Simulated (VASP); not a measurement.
# MgSe: restarted molecular dynamics, 2 variants

MgSe, Fm-3m (no. 225), 8 atoms in the cell. PBE, molecular dynamics; PAW potentials Se, Mg (PBE set).

| Restart from | Temperature at the end (K) | The same without a restart (K) | Potential energy at the end (eV/atom) | The same without a restart (eV/atom) | Electronic steps in the first step after the restart | Time (s) |
|---|---|---|---|---|---|---|
| CONTCAR with velocities, WAVECAR read | 165.0 | 165.0 | -3.61025 | -3.61025 | 4 | 291 |
| CONTCAR with velocities, no WAVECAR | 165.0 | 165.0 | -3.61025 | -3.61025 | 12 | 258 |

Limits: 120 fs of 8 atoms are too short for converged averages; the cell is only 5.5 Å across, so each atom moves in step with near copies of itself.

## Input of the first row

INCAR.step1:
```
SYSTEM = MgSe
ALGO = Normal
ANDERSEN_PROB = 0.0
EDIFF = 1E-6
ENCUT = 210
GGA = PE
IBRION = 0
ISIF = 2
ISMEAR = 0
ISYM = 0
KPAR = 2
LASPH = .True.
LCHARG = .False.
LREAL = Auto
LWAVE = .True.
MDALGO = 1
NELM = 60
NELMIN = 4
NSW = 30
POTIM = 2.0
PREC = Normal
RANDOM_SEED = 874211 0 0
SIGMA = 0.05
TEBEG = 1000
```

INCAR.step2, as INCAR.step1 but for:
```
- LWAVE = .True.
+ LWAVE = .False.
```

KPOINTS:
```
k-points
0
Monkhorst-Pack
  2 2 2
```

POSCAR.step1:
```
MgSe
1.0
    5.4510000000      0.0000000000      0.0000000000
    0.0000000000      5.4510000000      0.0000000000
    0.0000000000      0.0000000000      5.4510000000
Se Mg
4 4
Direct
    0.5000000000      0.0000000000      0.0000000000
    0.5000000000      0.5000000000      0.5000000000
    0.0000000000      0.0000000000      0.5000000000
    0.0000000000      0.5000000000      0.0000000000
    0.0000000000      0.0000000000      0.0000000000
    0.0000000000      0.5000000000      0.5000000000
    0.5000000000      0.0000000000      0.5000000000
    0.5000000000      0.5000000000      0.0000000000
```

Commands (each step's output is kept before the next begins):
```
cat potpaw_PBE.64/Se/POTCAR potpaw_PBE.64/Mg/POTCAR > POTCAR
cp INCAR.step1 INCAR
cp POSCAR.step1 POSCAR
mpirun -np 2 vasp_std > vasp.out
cp CONTCAR POSCAR
cp INCAR.step2 INCAR
mpirun -np 2 vasp_std > vasp.out
```

Changes of the last row against the first:
```
(step 1)
- LWAVE = True
+ LWAVE = False
```

VASP 6.6.1 took 291 s on 2 cores (AMD EPYC 7R43 (Zen 3)), a shared host.
